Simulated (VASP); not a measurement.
# Ta2O5 (I4/mmm) in VASP: a series of runs

The runs below take Ta2O5 through single point, with r2SCAN.

All numbers are computed with VASP 6.6.1; they aren't measurements. Logs are shortened: lines on timing, memory, paths and dates and some standing lists are left out, and cuts for length are marked.

**1. The cell of the first run**

The structure is tetragonal, space group I4/mmm (No. 139). The conventional cell has a = 5.247 Å, b = 5.247 Å, c = 9.551 Å, α = 90.00°, β = 90.00°, γ = 90.00°. Within 2.5 Å of Ta (site symmetry 4mm) lie 5 O at 1.88 to 1.92 Å. O (site symmetry 4/mmm) has 2 Ta at 1.88 Å within 2.5 Å. Within 2.5 Å of O (site symmetry 2/m) lie 2 Ta at 1.92 Å.

**2. Single point, r2SCAN**

POSCAR

```
Ta2O5
1.0
   -2.6235558931      2.6235558931      4.7757106043
    2.6235558931     -2.6235558931      4.7757106043
    2.6235558931      2.6235558931     -4.7757106043
Ta O
2 5
Direct
    0.1972472311      0.1972472311      0.0000000000
    0.8027527689      0.8027527689      0.0000000000
    0.0000000000      0.0000000000      0.0000000000
    0.5000000000      0.0000000000      0.0000000000
    0.0000000000      0.5000000000      0.0000000000
    0.0000000000      0.0000000000      0.5000000000
    0.5000000000      0.5000000000      0.5000000000
```

INCAR.step1

```
SYSTEM = Ta2O5
ALGO = Normal
EDIFF = 1E-4
ENCUT = 520
GGA = PE
ISMEAR = 0
LASPH = .True.
LCHARG = .False.
LREAL = .False.
LWAVE = .True.
NBANDS = 35
NELM = 100
PREC = Accurate
SIGMA = 0.02
```

INCAR.step2

```
SYSTEM = Ta2O5
ALGO = Normal
EDIFF = 1E-7
ENCUT = 520
ISIF = 2
ISMEAR = 0
ISTART = 1
LASPH = .True.
LCHARG = .False.
LMIXTAU = .True.
LREAL = .False.
LWAVE = .False.
METAGGA = R2SCAN
NBANDS = 35
NELM = 100
PREC = Accurate
SIGMA = 0.02
```

KPOINTS

```
k-points
0
Gamma
  8 8 8
  0 0 0
```

Potentials or basis: VASP PAW PBE potentials, release 64 (Ta_pv, O).

Command:

```console
> cat potpaw_PBE.64/Ta_pv/POTCAR potpaw_PBE.64/O/POTCAR > POTCAR
> cp INCAR.step1 INCAR
> mpirun -np 1 vasp_std > vasp.out
> cp INCAR.step2 INCAR
> mpirun -np 1 vasp_std > vasp.out
```

OUTCAR:

```text
SYSTEM = Ta2O5
   EDIFF = 1E-7
   ENCUT = 520
   ISIF = 2
   ISMEAR = 0
   ISTART = 1
   LASPH = .True.
   LREAL = .False.
   METAGGA = R2SCAN
   NELM = 100
   PREC = Accurate

 ion  position               nearest neighbor table
   1  0.197  0.197  0.000-   3 1.88   4 1.92   5 1.92   7 1.92   6 1.92
   2  0.803  0.803  0.000-   3 1.88   4 1.92   5 1.92   6 1.92   7 1.92
   3  0.000  0.000  0.000-   1 1.88   2 1.88
   4  0.500  0.000  0.000-   1 1.92   2 1.92
   5  0.000  0.500  0.000-   1 1.92   2 1.92
   6  0.000  0.000  0.500-   1 1.92   2 1.92
   7  0.500  0.500  0.500-   2 1.92   1 1.92

  LATTYP: Found a body centered tetragonal cell.
 ALAT       =     5.2471117862
 C/A-ratio  =     1.8203197488

  Lattice vectors:

 A1 = (  -2.6235558931,   2.6235558931,   4.7757106043)
 A2 = (   2.6235558931,  -2.6235558931,   4.7757106043)
 A3 = (   2.6235558931,   2.6235558931,  -4.7757106043)

Analysis of symmetry for initial positions (statically):
=====================================================================
 Subroutine PRICEL returns:
 Original cell was already a primitive cell.

 Routine SETGRP: Setting up the symmetry group for a
 body centered tetragonal supercell.

 Subroutine GETGRP returns: Found 16 space group operations
 (whereof 16 operations were pure point group operations)
 out of a pool of 16 trial point group operations.

The static configuration has the point symmetry D_4h.

Analysis of symmetry for dynamics (positions and initial velocities):
=====================================================================
 Subroutine PRICEL returns:
 Original cell was already a primitive cell.

 Routine SETGRP: Setting up the symmetry group for a
 body centered tetragonal supercell.

 Subroutine GETGRP returns: Found 16 space group operations
 (whereof 16 operations were pure point group operations)
 out of a pool of 16 trial point group operations.

The dynamic configuration has the point symmetry D_4h.

 Subroutine INISYM returns: Found 16 space group operations
 (whereof 16 operations are pure point group operations),
 and found     1 'primitive' translations

----------------------------------------------------------------------------------------

                                     Primitive cell

  volume of cell :     131.4857

  direct lattice vectors                    reciprocal lattice vectors
    -2.623555893  2.623555893  4.775710604     0.000000000  0.190581036  0.104696461
     2.623555893 -2.623555893  4.775710604     0.190581036  0.000000000  0.104696461
     2.623555893  2.623555893 -4.775710604     0.190581036  0.190581036  0.000000000

  length of vectors
     6.047603064  6.047603064  6.047603064     0.217445350  0.217445350  0.269522286

  position of ions in fractional coordinates (direct lattice)
     0.197247231  0.197247231  0.000000000
     0.802752769  0.802752769  0.000000000
     0.000000000  0.000000000  0.000000000
     0.500000000  0.000000000  0.000000000
     0.000000000  0.500000000  0.000000000
     1.000000000  1.000000000  0.500000000
     0.500000000  0.500000000  0.500000000

  ion indices of the primitive-cell ions
   primitive index   ion index
                 1           1
                 2           2
                 3           3
                 4           4
                 5           5
                 6           6
                 7           7

----------------------------------------------------------------------------------------

 KPOINTS: k-points

Automatic generation of k-mesh.
 Grid dimensions read from file:
 generate k-points for:    8    8    8

 Generating k-lattice:

  Cartesian coordinates                     Fractional coordinates (reciprocal lattice)
     0.000000000  0.023822629  0.013087058     0.125000000  0.000000000 -0.000000000
     0.023822629  0.000000000  0.013087058     0.000000000  0.125000000 -0.000000000
     0.023822629  0.023822629  0.000000000     0.000000000  0.000000000  0.125000000

  Length of vectors
     0.027180669  0.027180669  0.033690286

  Shift w.r.t. Gamma in fractional coordinates (k-lattice)
     0.000000000  0.000000000  0.000000000

 Subroutine IBZKPT returns following result:
 ===========================================

 Found     59 irreducible k-points:

 Following reciprocal coordinates:
            Coordinates               Weight
  0.000000  0.000000  0.000000      1.000000
  0.125000  0.000000 -0.000000      8.000000
  0.250000  0.000000 -0.000000      8.000000
  0.375000  0.000000 -0.000000      8.000000
  0.500000  0.000000 -0.000000      4.000000
  0.125000  0.125000 -0.000000      8.000000
[... 16 lines left out ...]
  0.250000  0.125000  0.125000     16.000000
  0.375000  0.125000  0.125000      8.000000
 [... further k-points ...]
   k-points           NKPTS =     59   k-points in BZ     NKDIM =     59   number of bands    NBANDS=     35
   number of dos      NEDOS =    301   number of ions     NIONS =      7
   total plane-waves  NPLWV = 110592
   dimension x,y,z NGX =    48 NGY =   48 NGZ =   48
   dimension x,y,z NGXF=    96 NGYF=   96 NGZF=   96
   ions per type =               2   5
   NGX,Y,Z   is equivalent  to a cutoff of  13.19, 13.19, 13.19 a.u.
   NGXF,Y,Z  is equivalent  to a cutoff of  26.39, 26.39, 26.39 a.u.
 SYSTEM =  Ta2O5
   PREC   = accura    normal or accurate (medium, high low for compatibility)
   ISTART =      1    job   : 0-new  1-cont  2-samecut
   ICHARG =      0    charge: 1-file 2-atom 10-const
   ISPIN  =      1    spin polarized calculation?
   LNONCOLLINEAR =      F non collinear calculations
   LSORBIT =      F    spin-orbit coupling
   LASPH  =      T    aspherical Exc in radial PAW
   ENCUT  =  520.0 eV  38.22 Ry    6.18 a.u.  11.24 11.24 11.24*2*pi/ulx,y,z
   NELM   =    100;   NELMIN=  2; NELMDL=  0     # of ELM steps
   EDIFF  = 0.1E-06   stopping-criterion for ELM
   LREAL  =      F    real-space projection
   EDIFFG = 0.1E-05   stopping-criterion for IOM
   NSW    =      0    number of steps for IOM
   IBRION =     -1    ionic relax: 0-MD 1-quasi-New 2-CG
   NFREE  =      0    steps in history (QN), initial steepest desc. (CG)
   ISIF   =      2    stress and relaxation
   ISYM   =      2    0-nonsym 1-usesym 2-fastsym
   POTIM  = 0.5000    time-step for ionic-motion
   TEBEG  =    0.0;   TEEND  =   0.0 temperature during run
   PSTRESS=    0.0 pullay stress
   NELECT =      52.0000    total number of electrons
   NUPDOWN=      -1.0000    fix difference up-down
   EMIN   =  10.00;   EMAX   =-10.00  energy-range for DOS
   EFERMI =   0.00;   METHOD = LEGACY
   ISMEAR =     0;   SIGMA  =   0.02  broadening in eV -4-tet -1-fermi 0-gaus
   EFERMI_NEDOS =   21; number of points for ismear=-14 and -15
   IALGO  =     38    algorithm
   IMIX   =      4    mixing-type and parameters
     AMIX     =   0.40;   BMIX     =  1.00
     AMIX_MAG =   1.60;   BMIX_MAG =  1.00
  volume/ion in A,a.u.               =      18.78       126.76
  Fermi-wavevector in a.u.,A,eV,Ry     =   1.201664  2.270816 19.646765  1.443996
  Thomas-Fermi vector in A             =   2.337467
   LORBIT       =      0    0 simple, 1 ext, 2 COOP (PROOUT), +10 PAW based schemes
   METAGGA = R2SCAN    functional components
   LHFCALC =     F    Hartree Fock is set to
   AEXX    =    0.0000 exact exchange contribution
   IVDW    =     0    specifies the selected vdW correction
   LEPSILON=     F    determine dielectric tensor
   LRPA    =     F    only Hartree local field effects (RPA)
 non-spin polarized calculation
 Gauss-broadening in eV      SIGMA  =   0.02
  energy-cutoff  :      520.00
  volume of cell :      131.49
 maximum number of plane-waves:      3568
 NGX is ok and might be reduce to    48
   NGX = 23   NGY = 23   NGZ = 23

 number of electron      52.0000003 magnetization

 Free energy of the ion-electron system (eV)
  ---------------------------------------------------
  ext. energy  EPLUGINS =         0.00000000
  ---------------------------------------------------
  free energy    TOTEN  =      -147.39282838 eV

  energy without entropy =     -147.39282838  energy(sigma->0) =     -147.39282838

 E-fermi :  -0.2600     XC(G=0):  -8.6151

 val. band max:       -0.3979698145   @ k =   0.0000   0.0000   0.0000
 cond. band min:       1.7209747884   @ k =   0.0000   0.0000   0.0000
 fundamental gap:      2.1189446028
 Fermi energy:        -0.2600363757

 k-point     1 :       0.0000    0.0000    0.0000
  band No.  band energies     occupation
      1     -36.8565      2.00000
      2     -36.7327      2.00000
      3     -36.6037      2.00000
      4     -36.6037      2.00000
      5     -36.4720      2.00000
      6     -36.4720      2.00000
[... 27 lines left out ...]
     34       6.7677      0.00000
     35       6.7677      0.00000

 k-point     2 :       0.1250    0.0000   -0.0000
  band No.  band energies     occupation
      1     -36.8561      2.00000
      2     -36.7342      2.00000
      3     -36.5987      2.00000
      4     -36.5980      2.00000
      5     -36.4771      2.00000
      6     -36.4769      2.00000
[... 27 lines left out ...]
     34       6.5937      0.00000
     35       6.7889      0.00000

 k-point     3 :       0.2500    0.0000   -0.0000
  band No.  band energies     occupation
      1     -36.8551      2.00000
      2     -36.7377      2.00000
      3     -36.5846      2.00000
      4     -36.5827      2.00000
      5     -36.4915      2.00000
      6     -36.4909      2.00000
[... 27 lines left out ...]
     34       6.1375      0.00000
     35       6.8294      0.00000

 k-point     4 :       0.3750    0.0000   -0.0000
  band No.  band energies     occupation
      1     -36.8541      2.00000
      2     -36.7408      2.00000
      3     -36.5635      2.00000
      4     -36.5609      2.00000
      5     -36.5130      2.00000
      6     -36.5116      2.00000
[... 27 lines left out ...]
     34       5.5951      0.00000
     35       6.3867      0.00000

 k-point     5 :       0.5000    0.0000   -0.0000
  band No.  band energies     occupation
      1     -36.8537      2.00000
      2     -36.7420      2.00000
      3     -36.5403      2.00000
      4     -36.5373      2.00000
      5     -36.5363      2.00000
      6     -36.5349      2.00000
[... 638 lines left out ...]
 k-point    22 :       0.1250    0.1250    0.1250
  band No.  band energies     occupation
      1     -36.8544      2.00000
      2     -36.7381      2.00000
      3     -36.6075      2.00000
      4     -36.5420      2.00000
      5     -36.5324      2.00000
      6     -36.4687      2.00000
[... 27 lines left out ...]
     34       6.5423      0.00000
     35       6.6509      0.00000

 k-point    23 :       0.2500    0.1250    0.1250
  band No.  band energies     occupation
      1     -36.8531      2.00000
      2     -36.7395      2.00000
      3     -36.6037      2.00000
      4     -36.5680      2.00000
      5     -36.5068      2.00000
      6     -36.4723      2.00000
[... 27 lines left out ...]
     34       6.2354      0.00000
     35       6.4165      0.00000

 k-point    24 :       0.3750    0.1250    0.1250
  band No.  band energies     occupation
      1     -36.8525      2.00000
      2     -36.7402      2.00000
      3     -36.5901      2.00000
      4     -36.5894      2.00000
      5     -36.4858      2.00000
      6     -36.4856      2.00000
[... 27 lines left out ...]
     34       5.7592      0.00000
     35       6.6214      0.00000

 [... further k-points ...]
[... 5 lines left out ...]
  --------------------------------------------------------------------------------------
  -------------------------------------------------------------------------------------
  Total        0.9664945      0.9664945      0.6479191      0.0000000      0.0000000      0.0000000
  in kB       11.7769098     11.7769098      7.8950106      0.0000000      0.0000000      0.0000000
  external PRESSURE =      10.4829434 kB  Pullay stress =       0.0000000 kB

 VOLUME and BASIS-vectors are now :
 -----------------------------------------------------------------------------
  energy-cutoff  :      520.00
  volume of cell :      131.49
      direct lattice vectors                 reciprocal lattice vectors
    -2.623555893  2.623555893  4.775710604     0.000000000  0.190581036  0.104696461
     2.623555893 -2.623555893  4.775710604     0.190581036  0.000000000  0.104696461
     2.623555893  2.623555893 -4.775710604     0.190581036  0.190581036  0.000000000

 POSITION                                       TOTAL-FORCE (eV/Angst)
 -----------------------------------------------------------------------------------
      0.00000      0.00000      1.88399         0.000000      0.000000      0.019454
      0.00000      0.00000      7.66743        -0.000000     -0.000000     -0.019454
      0.00000      0.00000      0.00000        -0.000000     -0.000000      0.000000
     -1.31178      1.31178      2.38786        -0.000000     -0.000000      0.000000
      1.31178     -1.31178      2.38786        -0.000000     -0.000000      0.000000
      1.31178      1.31178     -2.38786        -0.000000     -0.000000      0.000000
      1.31178      1.31178      2.38786        -0.000000     -0.000000      0.000000
 -----------------------------------------------------------------------------------
    total drift:                                0.000000      0.000000     -0.000000

  FREE ENERGIE OF THE ION-ELECTRON SYSTEM (eV)
  ---------------------------------------------------
  free  energy   TOTEN  =      -147.3928283779 eV

  energy  without entropy=     -147.3928283779  energy(sigma->0) =     -147.39282838
```

Run time: 22 min. Hardware: 1 thread of Intel Xeon Platinum 8259CL at 2.50GHz (Skylake/Cascade Lake), shared host; peak memory 0.49 GiB.

Results:

```yaml
Free_energy: -147.3928 eV
Pressure: 1.0 GPa
Largest_force: 0.019 eV/Å
Band_gap_on_the_k_mesh: 2.12 eV
```

Forces on the atoms (eV/Å):
```
Ta   0.000  0.000  0.019
Ta   0.000  0.000 -0.019
O    0.000  0.000  0.000
O    0.000  0.000  0.000
O    0.000  0.000  0.000
O    0.000  0.000  0.000
O    0.000  0.000  0.000
```

Levels at points of the mesh, in eV from the valence-band top:
```tsv
k point	band 24	band 25	band 26	band 27	band 28	band 29
(0.00, 0.00, 0.00)	-1.21	-1.21	0.00	2.12	2.38	2.38
(0.50, 0.00, 0.00)	-2.13	-0.85	-0.83	3.51	4.13	4.55
(0.50, 0.50, 0.00)	-2.27	-2.25	-2.12	2.43	4.32	4.33
(0.50, 0.50, 0.50)	-1.26	-1.26	0.00	2.24	4.25	4.25
```

Caveat: the PAW data sets were made with another functional, which shifts forces and pressure a little; spin-orbit coupling is left out, which moves the levels of the heavy elements. A k mesh can miss the band edges.

(Part 1 of 2 ends here.)
